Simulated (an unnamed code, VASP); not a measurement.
# Mg17Zn15O32 (Zn0.46Mg0.54O, cubic rock salt): VASP beside the unnamed code, part 2 of 2

Wanted: the spread between two codes on one cell, functional and k mesh. The cell is invented: As first built, before any earlier steps moved the atoms or strained the cell (in the runner's words): 2x2x2 conventional cells of the MgO type (64 atoms: 32 O, 17 Mg, 15 Zn); Mg/Zn share their sites, the best of 600 random draws by like-pair counts in two shells; start lattice by linear mixing of the end members' cells; atoms moved at random by 0.02 A. It may not be a known or stable phase. Of the first pair: The structure shown is the start of the unnamed-code relaxation below; VASP solves that cell, so the two are compared at the walk's first step.

VASP 6.6.1 and the unnamed code.

So far: The structure; the unnamed code: relaxation, r2SCAN.

### 3. VASP: single point, r2SCAN, start cell, pair 1

Level of this step: r2SCAN; plane waves and PAW (O, Mg, Zn); invented cell (VASP).

The same cell, functional and mesh now go to VASP, with its own data sets.

Lines of VASP's logs that name or quote its potential files are left out.

The input, INCAR:

```
SYSTEM = Mg17Zn15O32
PREC = Accurate
ENCUT = 580
EDIFF = 1E-06
NELM = 120
ISMEAR = 0
SIGMA = 0.01
LREAL = Auto
ALGO = Normal
METAGGA = R2SCAN
LASPH = .TRUE.
NBANDS = 248
LORBIT = 11
LWAVE = .FALSE.
LCHARG = .FALSE.
ISIF = 2
ISYM = 0
GGA_COMPAT = .FALSE.
EFERMI = MIDGAP
LMIXTAU = .TRUE.
KPAR = 4
```

The input, POSCAR:

```
Mg17Zn15O32
1.0
    8.4799700000      0.0011700000      0.0026100000
    0.0011700000      8.4775400000      0.0009400000
    0.0026100000      0.0009400000      8.4776200000
O Mg Zn
32 17 15
Direct
    0.2527046274      0.9974315676      0.9982168174
    0.2501254484      0.2497036518      0.2496352103
    0.0004687111      0.9977850289      0.2520826433
    0.9983175153      0.2496471440      0.9982117296
    0.2505696108      0.9974750896      0.5019814980
    0.2501483950      0.2481382407      0.7504952879
    0.0027653632      0.0000583378      0.7470248404
    0.9978451095      0.2496667965      0.5024123442
    0.2507914855      0.5012381934      0.9997233033
    0.2477334994      0.7495188346      0.2492030626
    0.0003603067      0.5016505629      0.2519843433
    0.0002267204      0.7498519266      0.0000347441
    0.2506742139      0.5016947556      0.4993116166
    0.2500198571      0.7523765146      0.7505101920
    0.9981127404      0.5000189102      0.7466983550
    0.0030329026      0.7497371706      0.4995726786
    0.7478834000      0.9999745837      0.0004727799
    0.7506814157      0.2500592208      0.2496344099
    0.4999872179      0.9998277356      0.2504187726
    0.5029977501      0.2475804860      0.9978926220
    0.7501080274      0.0018463654      0.4997204973
    0.7506093374      0.2527756913      0.7508007319
    0.4974832751      0.0002846739      0.7495855324
    0.5030084841      0.2497351042      0.5022815834
    0.7501099615      0.4998955024      0.9981424399
    0.7524173122      0.7495319067      0.2478209251
    0.5003035478      0.4998948242      0.2513587902
    0.5003456031      0.7525858727      0.9976133239
    0.7502512748      0.4973554215      0.5018359316
    0.7506111115      0.7475180103      0.7531404142
    0.5026275104      0.5000283189      0.7466503707
    0.4980220763      0.7498455170      0.5020743213
    0.0000939489      0.0001687480      0.4992792312
    0.0008783105      0.2501307365      0.7506897673
    0.2501708614      0.0002479503      0.7503104434
    0.9998822554      0.7496980918      0.2495494716
    0.2505577487      0.7490152004      0.0005593516
    0.0008152779      0.4991341773      0.4990349516
    0.0000430188      0.7500990758      0.7500330039
    0.2505810921      0.7496794633      0.4991308038
    0.5000721265      0.0003555102      0.0011317419
    0.7508168157      0.2499805724      0.0013217609
    0.5005828898      0.9998354816      0.4989671197
    0.4998188115      0.2505101594      0.7503355887
    0.7504041880      0.2496777122      0.4991857087
    0.7500168636      0.7499606896      0.0007829430
    0.5001685532      0.4996669105      0.4984918967
    0.5005755081      0.7499946245      0.7498907126
    0.7503749974      0.4999347714      0.7500420616
    0.0005332293      0.9995305024      0.9995327757
    0.0005607619      0.2497498480      0.2500187283
    0.2499747272      0.9994376364      0.2499885693
    0.2506138553      0.2495967914      0.9999989710
    0.2505082674      0.2492629499      0.5002951142
    0.0001658829      0.4999280902      0.9993877568
    0.2501263585      0.4996582445      0.2495721077
    0.2503497608      0.5007941893      0.7492758393
    0.5003030951      0.2499403961      0.2499356264
    0.7504599619      0.9997106480      0.2499524125
    0.7496536786      0.0009221599      0.7502745508
    0.5007337594      0.4998590269      0.9991982676
    0.5002223942      0.7497906202      0.2497504744
    0.7505053140      0.4998368462      0.2500550077
    0.7507593474      0.7493507628      0.5005810745
```

The input, KPOINTS:

```
Points of the shifted mesh
8
Reciprocal
 0.2500000000  0.2500000000  0.2500000000 1
 0.2500000000  0.2500000000  0.7500000000 1
 0.2500000000  0.7500000000  0.2500000000 1
 0.2500000000  0.7500000000  0.7500000000 1
 0.7500000000  0.2500000000  0.2500000000 1
 0.7500000000  0.2500000000  0.7500000000 1
 0.7500000000  0.7500000000  0.2500000000 1
 0.7500000000  0.7500000000  0.7500000000 1
```

The projector-augmented-wave data sets are O, Mg and Zn (PBE family, release 64).

On the command line:

```console
$ mpirun -np 8 vasp_std
```

Numbers of over 12 decimals in the logs are rounded to 6 here.

The log of the run:

```text
[banner, memory and clock lines left out]
running    8 mpi-ranks, on    1 nodes
[...]
|                                                                             |
|           W    W    AA    RRRRR   N    N  II  N    N   GGGG   !!!           |
|           W    W   A  A   R    R  NN   N  II  NN   N  G    G  !!!           |
|           W    W  A    A  R    R  N N  N  II  N N  N  G       !!!           |
|           W WW W  AAAAAA  RRRRR   N  N N  II  N  N N  G  GGG   !            |
|           WW  WW  A    A  R   R   N   NN  II  N   NN  G    G                |
|           W    W  A    A  R    R  N    N  II  N    N   GGGG   !!!           |
|                                                                             |
|     For optimal performance we recommend to set                             |
|       NCORE = 2 up to number-of-cores-per-socket                            |
|     NCORE specifies how many cores store one orbital (NPAR=cpu/NCORE).      |
|     This setting can greatly improve the performance of VASP for DFT.       |
[...]
|               ----> ADVICE to this user running VASP <----                  |
|                                                                             |
|     You enforced a specific xc type in the INCAR file but a different       |
|     [... a line on the potential file left out ...]
|     I HOPE YOU KNOW WHAT YOU ARE DOING!                                     |
|                                                                             |

 LDA part: xc-table for (None), standard interpolation
 POSCAR, INCAR and KPOINTS ok, starting setup
[...]
entering main loop
       N       E                     dE             d eps       ncg     rms          rms(c)
DAV:   1     0.581110695821E+04    0.58111E+04   -0.19062E+05  3968   0.232E+03
DAV:   2     0.814778254057E+03   -0.49963E+04   -0.47159E+04  3968   0.641E+02
DAV:   3    -0.540601384500E+03   -0.13554E+04   -0.13008E+04  4192   0.278E+02
DAV:   4    -0.678008761744E+03   -0.13741E+03   -0.13583E+03  4656   0.987E+01
[...]
DAV:  25    -0.544202455407E+03   -0.71280E-05   -0.22283E-06  2688   0.585E-03    0.360E-03
DAV:  26    -0.544202457184E+03   -0.17771E-05   -0.57996E-07  2432   0.493E-03    0.244E-03
DAV:  27    -0.544202457540E+03   -0.35633E-06   -0.39407E-07  2176   0.224E-03
   1 F= -.54420246E+03 E0= -.54420246E+03  d E =0.000000E+00
```

From OUTCAR (step 3):

```text
  Total       -2.4076920     -2.4050645     -2.3602742     -0.0559999     -0.0444706     -0.1082804
  in kB       -6.3295592     -6.3226517     -6.2049030     -0.1472176     -0.1169083     -0.2846574
  external PRESSURE =      -6.2857046 kB  Pullay stress =       0.0000000 kB

 POSITION                                       TOTAL-FORCE (eV/Angst)
 -----------------------------------------------------------------------------------
      2.14670      8.45700      8.46410         0.090148     -0.082861     -0.085376
      2.12200      2.11740      2.11720        -0.005376     -0.002505     -0.004208
      0.00580      8.45900      2.13800         0.000934     -0.093956      0.109624
      8.46860      2.11850      8.46530        -0.106000     -0.001885     -0.102008
      2.12730      8.45690      4.25720         0.002051     -0.076293      0.076428
      2.12350      2.10460      6.36330        -0.004571     -0.088562      0.007804
      0.02540      0.00120      6.33300         0.075521     -0.000817     -0.080100
      8.46330      2.11820      4.26210        -0.081733      0.001347      0.074295
      2.12990      4.25050      8.47640         0.003678      0.114620     -0.002894
      2.10230      6.35460      2.11400        -0.090772      0.001126     -0.006566
      0.00430      4.25300      2.13670        -0.002937      0.097652      0.113180
      0.00280      6.35690      0.00100        -0.002910      0.002661      0.001751
      2.12760      4.25390      4.23410        -0.000494      0.089910      0.002597
      2.12300      6.37930      6.36390        -0.007523      0.065980      0.010940
[...]
-----------------------------------------------------------------------------------
    total drift:                                0.091089     -0.043887     -0.081524

  FREE ENERGIE OF THE ION-ELECTRON SYSTEM (eV)
  ---------------------------------------------------
  free  energy   TOTEN  =      -544.2024575403 eV

  energy  without entropy=     -544.2024575403  energy(sigma->0) =     -544.20245754

[... 1 further part left out ...]
```

The run ends at a pressure of -0.63 GPa, with forces up to 0.15 eV/Å.

### 4. Side by side

Known differences besides the potentials themselves: VASP keeps PBE cores, the unnamed code makes them for the functional; fixed occupations in the unnamed code, narrow Gaussian smearing in VASP; the data sets hold 542 valence electrons in the unnamed code (on its default PAW (the set named soft_2) files) and 406 in VASP; the cutoff is 500 eV in the unnamed code and 580 eV in VASP (PREC = Accurate, projectors in real space). Total energies have different zeros and are not compared.

Forces on 7 of the 64 atoms, those with the largest forces and the largest differences (eV/Å; atoms numbered as in POSCAR):

```
atom         unnamed x, y, z            VASP x, y, z
  O1   0.029, -0.026, -0.027   0.090, -0.083, -0.085
  O3    0.002, -0.035, 0.044    0.001, -0.094, 0.110
  O4  -0.041, -0.003, -0.040  -0.106, -0.002, -0.102
 O11    -0.002, 0.035, 0.046    -0.003, 0.098, 0.113
 O20   0.029, -0.030, -0.031   0.086, -0.091, -0.090
 O26   0.039, -0.004, -0.044   0.100, -0.003, -0.105
 O27     0.002, 0.002, 0.055     0.001, 0.002, 0.122
```

The forces differ by 31 meV/Å r.m.s., which is 67.8 % of the r.m.s. force of 0.045 eV/Å (both taken over all components).

### 5. The unnamed code: relaxation, r2SCAN

This run makes the geometry at which the two programs are then compared. The cell compared in this pair holds 607.82 Å³, against 609.45 Å³ for the pair before.

The structure compared here is the end of the unnamed-code relaxation.

This is the run of step 2 again, met here at its other cell.

### 6. VASP: single point, r2SCAN, relaxed cell, pair 2

The same cell, functional and mesh now go to VASP, with its own data sets.

Edit INCAR of step 3 so:

```diff
@@ -2,3 +2,3 @@
 PREC = Accurate
-ENCUT = 580
+ENCUT = 660
 EDIFF = 1E-06
```

The input, POSCAR:

```
Mg17Zn15O32
1.0
    8.4722060000      0.0010920000      0.0025600000
    0.0010920000      8.4699020000      0.0012540000
    0.0025600000      0.0012540000      8.4703040000
O Mg Zn
32 17 15
Direct
    0.2530200000      0.9972200000      0.9978500000
    0.2500300000      0.2497500000      0.2494900000
    0.0005600000      0.9974900000      0.2526000000
    0.9978500000      0.2496200000      0.9977100000
    0.2506300000      0.9973400000      0.5022100000
    0.2501400000      0.2477800000      0.7504600000
    0.0030000000      0.9999200000      0.7468000000
    0.9976000000      0.2497200000      0.5025900000
    0.2508300000      0.5018400000      0.9997700000
    0.2475200000      0.7496500000      0.2491500000
    0.0003400000      0.5020300000      0.2526300000
    0.0002700000      0.7499500000      0.9999200000
    0.2506300000      0.5020500000      0.4995600000
    0.2499800000      0.7524100000      0.7505400000
    0.9979600000      0.4999900000      0.7465500000
    0.0030600000      0.7498100000      0.4997600000
    0.7476200000      0.9999400000      0.0002700000
    0.7507100000      0.2501300000      0.2494200000
    0.4999800000      0.9997800000      0.2505300000
    0.5032400000      0.2472500000      0.9974500000
    0.7500400000      0.0021400000      0.4997500000
    0.7505900000      0.2527800000      0.7506800000
    0.4974400000      0.0001400000      0.7494500000
    0.5031400000      0.2496900000      0.5025600000
    0.7500200000      0.4998600000      0.9978000000
    0.7528600000      0.7495000000      0.2472600000
    0.5003400000      0.4999100000      0.2521400000
    0.5003900000      0.7527300000      0.9973600000
    0.7501900000      0.4972600000      0.5021100000
    0.7506900000      0.7472400000      0.7532000000
    0.5028000000      0.4999100000      0.7465900000
    0.4978500000      0.7499200000      0.5023800000
    0.0002000000      0.0000800000      0.4996100000
    0.0006200000      0.2500300000      0.7503500000
    0.2503300000      0.9999500000      0.7501500000
    0.0000600000      0.7497400000      0.2497100000
    0.2505700000      0.7494100000      0.0003000000
    0.0006400000      0.4993600000      0.4994400000
    0.0001600000      0.7500300000      0.7499200000
    0.2504400000      0.7498500000      0.4993900000
    0.5001200000      0.0001800000      0.0006800000
    0.7506100000      0.2499400000      0.0007400000
    0.5004600000      0.9998400000      0.4993700000
    0.5000700000      0.2502400000      0.7501500000
    0.7503400000      0.2498300000      0.4994400000
    0.7500700000      0.7499400000      0.0003600000
    0.5002400000      0.4997000000      0.4991300000
    0.5005100000      0.7499800000      0.7499100000
    0.7503800000      0.4997600000      0.7499200000
    0.0005600000      0.9995200000      0.9995100000
    0.0004300000      0.2497900000      0.2500300000
    0.2500100000      0.9994000000      0.2499800000
    0.2506000000      0.2496000000      0.9997800000
    0.2504600000      0.2493000000      0.5003300000
    0.0000800000      0.5000200000      0.9994800000
    0.2501000000      0.4999000000      0.2497900000
    0.2503600000      0.5007500000      0.7493600000
    0.5003600000      0.2499000000      0.2499200000
    0.7505200000      0.9997000000      0.2498700000
    0.7497000000      0.0008100000      0.7501800000
    0.5007700000      0.4998500000      0.9993000000
    0.5002600000      0.7498000000      0.2497900000
    0.7505600000      0.4998900000      0.2501100000
    0.7507500000      0.7493700000      0.5004900000
```

KPOINTS is that of step 3.

On the command line:

```console
$ mpirun -np 8 vasp_std
```

The log of the run:

```text
[banner, memory and clock lines left out]
running    8 mpi-ranks, on    1 nodes
[...]
[... a notice as in an earlier step ...]

 [... a notice as in an earlier step ...]

 LDA part: xc-table for (None), standard interpolation
 POSCAR, INCAR and KPOINTS ok, starting setup
[...]
entering main loop
       N       E                     dE             d eps       ncg     rms          rms(c)
DAV:   1     0.625814155386E+04    0.62581E+04   -0.20542E+05  3968   0.254E+03
DAV:   2     0.964817048051E+03   -0.52933E+04   -0.49977E+04  3968   0.698E+02
DAV:   3    -0.514676931107E+03   -0.14795E+04   -0.14151E+04  4128   0.298E+02
DAV:   4    -0.677150147390E+03   -0.16247E+03   -0.16051E+03  4640   0.109E+02
[...]
DAV:  24    -0.544366135466E+03   -0.16922E-04   -0.55548E-06  3392   0.927E-03    0.562E-03
DAV:  25    -0.544366132682E+03    0.27836E-05   -0.64000E-07  2240   0.413E-03    0.477E-03
DAV:  26    -0.544366133179E+03   -0.49645E-06   -0.16314E-07  2176   0.347E-03
   1 F= -.54436613E+03 E0= -.54436613E+03  d E =0.000000E+00
```

From OUTCAR (step 6):

```text
  Total       -1.2213871     -1.1934893     -1.1002711     -0.0423353     -0.0786834     -0.1024409
  in kB       -3.2195121     -3.1459751     -2.9002568     -0.1115935     -0.2074053     -0.2700287
  external PRESSURE =      -3.0885813 kB  Pullay stress =       0.0000000 kB

 POSITION                                       TOTAL-FORCE (eV/Angst)
 -----------------------------------------------------------------------------------
      2.14728      8.44788      8.45399         0.062857     -0.062837     -0.063447
      2.11922      2.11594      2.11421        -0.004646      0.000778     -0.004960
      0.00648      8.44896      2.14085         0.003004     -0.063307      0.066973
      8.45682      2.11660      8.45377        -0.064407     -0.004145     -0.067979
      2.12576      8.44828      4.25576         0.007059     -0.062345      0.060344
      2.12143      2.09989      6.35758         0.000466     -0.057699      0.008553
      0.02842      8.47016      6.32688         0.059011      0.001820     -0.062906
      8.45343      2.11682      4.25996        -0.056526     -0.004524      0.059934
      2.12819      4.25206      8.46963         0.002916      0.063774     -0.002439
      2.09850      6.35004      2.11195        -0.063042      0.000132     -0.005739
      0.00408      4.25246      2.14048         0.001354      0.064666      0.065730
      0.00567      6.35326      8.47057         0.000521      0.001760     -0.002021
      2.12522      4.25321      4.23270         0.005509      0.056421      0.002214
      2.12063      6.37405      6.35889         0.001240      0.057254      0.004754
[...]
-----------------------------------------------------------------------------------
    total drift:                               -0.054615      0.033896      0.039150

  FREE ENERGIE OF THE ION-ELECTRON SYSTEM (eV)
  ---------------------------------------------------
  free  energy   TOTEN  =      -544.3661331789 eV

  energy  without entropy=     -544.3661331789  energy(sigma->0) =     -544.36613318

[... 1 further part left out ...]
```

The run ends at a pressure of -0.31 GPa, with forces up to 0.11 eV/Å.

### 7. Comparison

What differs besides the data sets and the points named for the pairs above, as far as they apply: the data sets hold 542 valence electrons in the unnamed code (on its default PAW (the set named soft_2) files) and 406 in VASP; the cutoff is 500 eV in the unnamed code and 660 eV in VASP (PREC = Accurate, projectors in real space). Total energies have different zeros and are not compared.

Compared:

```
              quantity  unnamed  VASP  difference
        pressure (GPa)    0.04  -0.31       +0.35
gap on the k mesh (eV)   4.107  4.087      +0.020
```

Forces on 7 of the 64 atoms, those with the largest forces and the largest differences (eV/Å; atoms numbered as in POSCAR):

```
atom         unnamed x, y, z            VASP x, y, z
  O1   0.000, -0.001, -0.002   0.063, -0.063, -0.063
  O3     0.002, 0.000, 0.004    0.003, -0.063, 0.067
  O4  -0.002, -0.004, -0.004  -0.064, -0.004, -0.068
 O11    -0.001, 0.001, 0.003     0.001, 0.065, 0.066
 O20   -0.001, 0.001, -0.002   0.061, -0.062, -0.065
 O24   -0.001, -0.001, 0.002    0.061, -0.005, 0.063
 O26   0.002, -0.003, -0.004   0.065, -0.004, -0.067
```

The forces differ by 30 meV/Å r.m.s., where the r.m.s. force is 0.003 eV/Å in the unnamed code and 0.031 eV/Å in VASP: the atoms lie near their places of rest in the unnamed code, so a percentage would say little (all taken over all components). A gap on the mesh is an upper bound, since the band edges may lie between its points.

### 8. Results

```
r.m.s. force difference (single point, r2SCAN, start cell, pair 1)   : 31 meV/Å
r.m.s. force difference (single point, r2SCAN, relaxed cell, pair 2) : 30 meV/Å
```

**Reading.** The r.m.s. force difference is 31 meV/Å (single point, r2SCAN, start cell, pair 1), beyond the 12 meV/Å picked in this series as the mark of a large difference. The data sets hold unlike numbers of valence electrons (542 in the unnamed code and 406 in VASP), so part of the differences may come from the potentials. What causes the difference of the single point, r2SCAN, start cell, pair 1 pair stays open here. What causes the difference of the single point, r2SCAN, relaxed cell, pair 2 pair stays open here. Such differences can come from data sets, numerical settings and the points named under the comparisons, not from the functional's error against experiment.

[Lines on the potential files, build, host, timing and source positions are cut from VASP's logs without a mark.]

[Logs are printed without paths, hosts, clocks, repeated set-up lines and the standing remarks that a program may print on its own settings, such as how far it seeks lower states.]

[Hosts, paths, dates, database ids (printed as entryN), source tags and the programs' standing remarks are cut or masked in the printed files.]

[VASP runs that did not converge can be left out without a line of their own.]
